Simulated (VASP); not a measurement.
# LaAl3Au (I4mm) in VASP: notebook, part 2 of 2

VASP 6.6.1.

### Step 4. Relaxation of cell and atoms, PBEsol

This run uses another cell than the first one, of 20.79 Å³/atom.

File INCAR:

```
  PREC = Accurate
  ENCUT = 600
  EDIFF = 1E-6
  ISMEAR = -1
  SIGMA = 0.05
  LREAL = F
  LASPH = T
  NELM = 100
  ALGO = Fast
  ISIF = 3
  LWAVE = F
  LCHARG = F
  GGA = PS
  IBRION = 2
  NSW = 60
  EDIFFG = -0.01
```

File KPOINTS:

```
regular mesh
0
Gamma
  9 9 9
```

File POSCAR:

```
LaAl3Au
1.0
   -2.1814526500      2.1814526500      5.4609697600
    2.1814526500     -2.1814526500      5.4609697600
    2.1814526500      2.1814526500     -5.4609697600
Au La Al
1 1 3
Direct
    0.6280220700      0.6280220700      0.0000000000
    0.9890819000      0.9890819000      0.0000000000
    0.7502726200      0.2502726200      0.5000000000
    0.2502726200      0.7502726200      0.5000000000
    0.3983497900      0.3983497900      0.0000000000
```

Potentials or basis: VASP PAW PBE potentials, release 64 (Au, La, Al).

On the command line:

```
cat potpaw_PBE.64/Au/POTCAR potpaw_PBE.64/La/POTCAR potpaw_PBE.64/Al/POTCAR > POTCAR
mpirun -np 1 vasp_std > vasp.out
```

OUTCAR:

```text
PREC = Accurate
   ENCUT = 600
   EDIFF = 1E-6
   ISMEAR = -1
   LREAL = F
   LASPH = T
   NELM = 100
   ISIF = 3
   GGA = PS
   IBRION = 2
   NSW = 60
   EDIFFG = -0.01

 ion  position               nearest neighbor table
   1  0.628  0.628  0.000-   5 2.51   3 2.56   4 2.56   3 2.56   4 2.56   2 3.44   2 3.44   2 3.44
                             2 3.44
   2  0.989  0.989  0.000-   5 3.24   5 3.24   5 3.24   5 3.24   4 3.40   3 3.40   4 3.40   3 3.40
                             1 3.44   1 3.44   1 3.44   1 3.44
   3  0.750  0.250  0.500-   1 2.56   1 2.56   5 2.72   5 2.72   4 3.09   4 3.09   4 3.09   4 3.09
                             2 3.40   2 3.40
   4  0.250  0.750  0.500-   1 2.56   1 2.56   5 2.72   5 2.72   3 3.09   3 3.09   3 3.09   3 3.09
                             2 3.40   2 3.40
   5  0.398  0.398  0.000-   1 2.51   3 2.72   4 2.72   4 2.72   3 2.72   2 3.24   2 3.24   2 3.24
                             2 3.24

  LATTYP: Found a body centered tetragonal cell.
 ALAT       =     4.3629053000
 C/A-ratio  =     2.5033638754

  Lattice vectors:

 A1 = (  -2.1814526500,   2.1814526500,   5.4609697600)
 A2 = (   2.1814526500,  -2.1814526500,   5.4609697600)
 A3 = (   2.1814526500,   2.1814526500,  -5.4609697600)

Analysis of symmetry for initial positions (statically):
=====================================================================
 Subroutine PRICEL returns:
 Original cell was already a primitive cell.

 Routine SETGRP: Setting up the symmetry group for a
 body centered tetragonal supercell.

 Subroutine GETGRP returns: Found  8 space group operations
 (whereof  8 operations were pure point group operations)
 out of a pool of 16 trial point group operations.

The static configuration has the point symmetry C_4v.

Analysis of symmetry for dynamics (positions and initial velocities):
=====================================================================
 Subroutine PRICEL returns:
 Original cell was already a primitive cell.

 Routine SETGRP: Setting up the symmetry group for a
 body centered tetragonal supercell.

[... 135 lines left out ...]
   GGA     = PS    functional components
   LHFCALC =     F    Hartree Fock is set to
   AEXX    =    0.0000 exact exchange contribution
   IVDW    =     0    specifies the selected vdW correction
   LEPSILON=     F    determine dielectric tensor
   LRPA    =     F    only Hartree local field effects (RPA)
 conjugate gradient relaxation of ions
 non-spin polarized calculation
 RMM-DIIS sequential band-by-band and
  energy-cutoff  :      600.00
  volume of cell :      103.95
 maximum number of plane-waves:      3509
 NGX is ok and might be reduce to    50
   NGX = 25   NGY = 25   NGZ = 25

--------------------------------------- Ionic step        1  -------------------------------------------

 number of electron      30.9999999 magnetization

 Free energy of the ion-electron system (eV)
  ---------------------------------------------------
  ext. energy  EPLUGINS =         0.00000000
  ---------------------------------------------------
  free energy    TOTEN  =       -24.88664028 eV

  energy without entropy =      -24.87708402  energy(sigma->0) =      -24.88186215

------------------------ aborting loop because EDIFF is reached ----------------------------------------

  FORCE on cell =-STRESS in cart. coord.  units (eV):
  Direction    XX          YY          ZZ          XY          YZ          ZX
  --------------------------------------------------------------------------------------
  -------------------------------------------------------------------------------------
  Total       -0.9052616     -0.9052616     -1.2533773      0.0000000      0.0000000      0.0000000
  in kB      -13.9528624    -13.9528624    -19.3183958      0.0000000      0.0000000      0.0000000
  external PRESSURE =     -15.7413736 kB  Pullay stress =       0.0000000 kB
[... 260 lines left out ...]
--------------------------------------- Ionic step        8  -------------------------------------------

 number of electron      30.9999999 magnetization

 Free energy of the ion-electron system (eV)
  ---------------------------------------------------
  ext. energy  EPLUGINS =         0.00000000
  ---------------------------------------------------
  free energy    TOTEN  =       -24.89665746 eV

  energy without entropy =      -24.88749659  energy(sigma->0) =      -24.89207703

 E-fermi :   8.0592     XC(G=0): -10.5316

 val. band max:        8.0388781473   @ k =  -0.2222   0.4444   0.1111
 cond. band min:       8.0904647842   @ k =   0.3333   0.1111  -0.0000
 fundamental gap:      0.0515866369
 Fermi energy:         8.0591995705

 k-point     1 :       0.0000    0.0000    0.0000
  band No.  band energies     occupation
      1     -24.3899      2.00000
      2      -8.2523      2.00000
      3      -8.0412      2.00000
      4      -8.0412      2.00000
      5      -1.2853      2.00000
      6       1.9433      2.00000
[... 505 lines left out ...]
      6       1.4677      2.00000
[... 11 lines left out ...]
     18      10.1077      0.00000
     19      10.1352      0.00000

 [... further k-points ...]
[... 5 lines left out ...]
  --------------------------------------------------------------------------------------
  -------------------------------------------------------------------------------------
  Total        0.0259564      0.0259564      0.0173529      0.0000000      0.0000000      0.0000000
  in kB        0.4071173      0.4071173      0.2721743      0.0000000      0.0000000      0.0000000
  external PRESSURE =       0.3621363 kB  Pullay stress =       0.0000000 kB
[... 20 lines left out ...]
  FREE ENERGIE OF THE ION-ELECTRON SYSTEM (eV)
  ---------------------------------------------------
  free  energy   TOTEN  =       -24.8966574591 eV

  energy  without entropy=      -24.8874965925  energy(sigma->0) =      -24.89207703

 reached required accuracy - stopping structural energy minimisation
```

CONTCAR:

```text
LaAl3Au
   1.00000000000000
    -2.1725089598834511    2.1725089598834511    5.4106793025020643
     2.1725089598834511   -2.1725089598834511    5.4106793025020643
     2.1725089598834511    2.1725089598834511   -5.4106793025020643
  Au              La              Al
     1     1     3
Direct
     0.6279852346859378    0.6279852346859378    0.0000000000000000
     0.9895292774289443    0.9895292774289443    0.0000000000000000
     0.7498865772040080    0.2498865772040082    0.5000000000000000
     0.2498865772040082    0.7498865772040080    0.5000000000000000
     0.3987113334770951    0.3987113334770951    0.0000000000000000

  0.00000000E+00  0.00000000E+00  0.00000000E+00
  0.00000000E+00  0.00000000E+00  0.00000000E+00
  0.00000000E+00  0.00000000E+00  0.00000000E+00
  0.00000000E+00  0.00000000E+00  0.00000000E+00
  0.00000000E+00  0.00000000E+00  0.00000000E+00
```

Run time: 52 min. Hardware: 1 thread of Oxide Virtual Turin-like, shared host; peak memory 0.54 GiB.

What came out:

```
Free energy                           : -24.8967 eV
Relaxed volume                        : 20.43 Å³/atom
Relaxed cell                          : a = 6.222 Å, b = 6.222 Å, c = 6.222 Å, α = 139.13°, β = 139.13°, γ = 59.18°
Space group after relaxing (to 0.1 Å) : I4mm (No. 107)
Energy gained by relaxing             : 2.0 meV/atom
Ionic steps                           : 8
Pressure after relaxing               : 0.0 GPa
Largest force after relaxing          : 0.010 eV/Å
Band gap on the k mesh                : zero (an odd number of electrons rules out a gap without spin polarisation)
```

Forces on the atoms (eV/Å):
```
Au   0.000  0.000  0.000
La   0.000  0.000  0.005
Al   0.000  0.000  0.002
Al   0.000  0.000  0.002
Al   0.000  0.000 -0.010
```

Step by step:
```tsv
step	energy change (eV)	largest force (eV/Å)	pressure (GPa)	volume (Å³)
1	0.0000	0.1029	-1.57	103.95
2	-0.0051	0.0288	1.23	100.91
3	-0.0097	0.0312	0.04	102.12
4	-0.0097	0.0312	0.01	102.16
5	-0.0099	0.0219	-0.02	102.19
6	-0.0099	0.0277	-0.03	102.21
7	-0.0100	0.0126	0.01	102.17
8	-0.0100	0.0097	0.04	102.15
```

Final structure:
```
Au La Al
1.0
    -2.17251    2.17251    5.41068
     2.17251   -2.17251    5.41068
     2.17251    2.17251   -5.41068
Au La Al
1 1 3
Direct
  0.62799 0.62799 0.00000
  0.98953 0.98953 0.00000
  0.74989 0.24989 0.50000
  0.24989 0.74989 0.50000
  0.39871 0.39871 0.00000
```

Caveat: the PAW data sets were made with another functional, which shifts forces and pressure a little; spin-orbit coupling is left out, which moves the levels of the heavy elements.

### Step 5. Summary

```tsv
task	cell	cutoff (eV)	gap on the mesh (eV)	pressure (GPa)	largest force (eV/Å)
single point	a = 6.222 Å, angles 139.1, 139.1, 59.2°, 5 atoms, atomic positions A	520	none	-0.1	0.02
single point	a = 6.272 Å, angles 139.3, 139.3, 58.9°, 5 atoms, atomic positions B	520	none	-1.6	0.10
relaxation of cell and atoms	relaxed from a = 6.272 Å, angles 139.3, 139.3, 58.9°, 5 atoms, atomic positions B	600	none	0.0	0.01
```

Alike in all rows: level PBEsol; potentials or basis VASP PAW PBE potentials, release 64 (Au, La, Al); no spin polarisation; k mesh 9 × 9 × 9; smearing fermi-dirac 0.05 eV.

Caveats: the PAW data sets were made with another functional, which shifts forces and pressure a little; spin-orbit coupling is left out, which moves the levels of the heavy elements.

Absolute energies hang on the potentials; compare differences alone.

The gap in the log of VASP goes by the Fermi energy; the results here count the filled bands.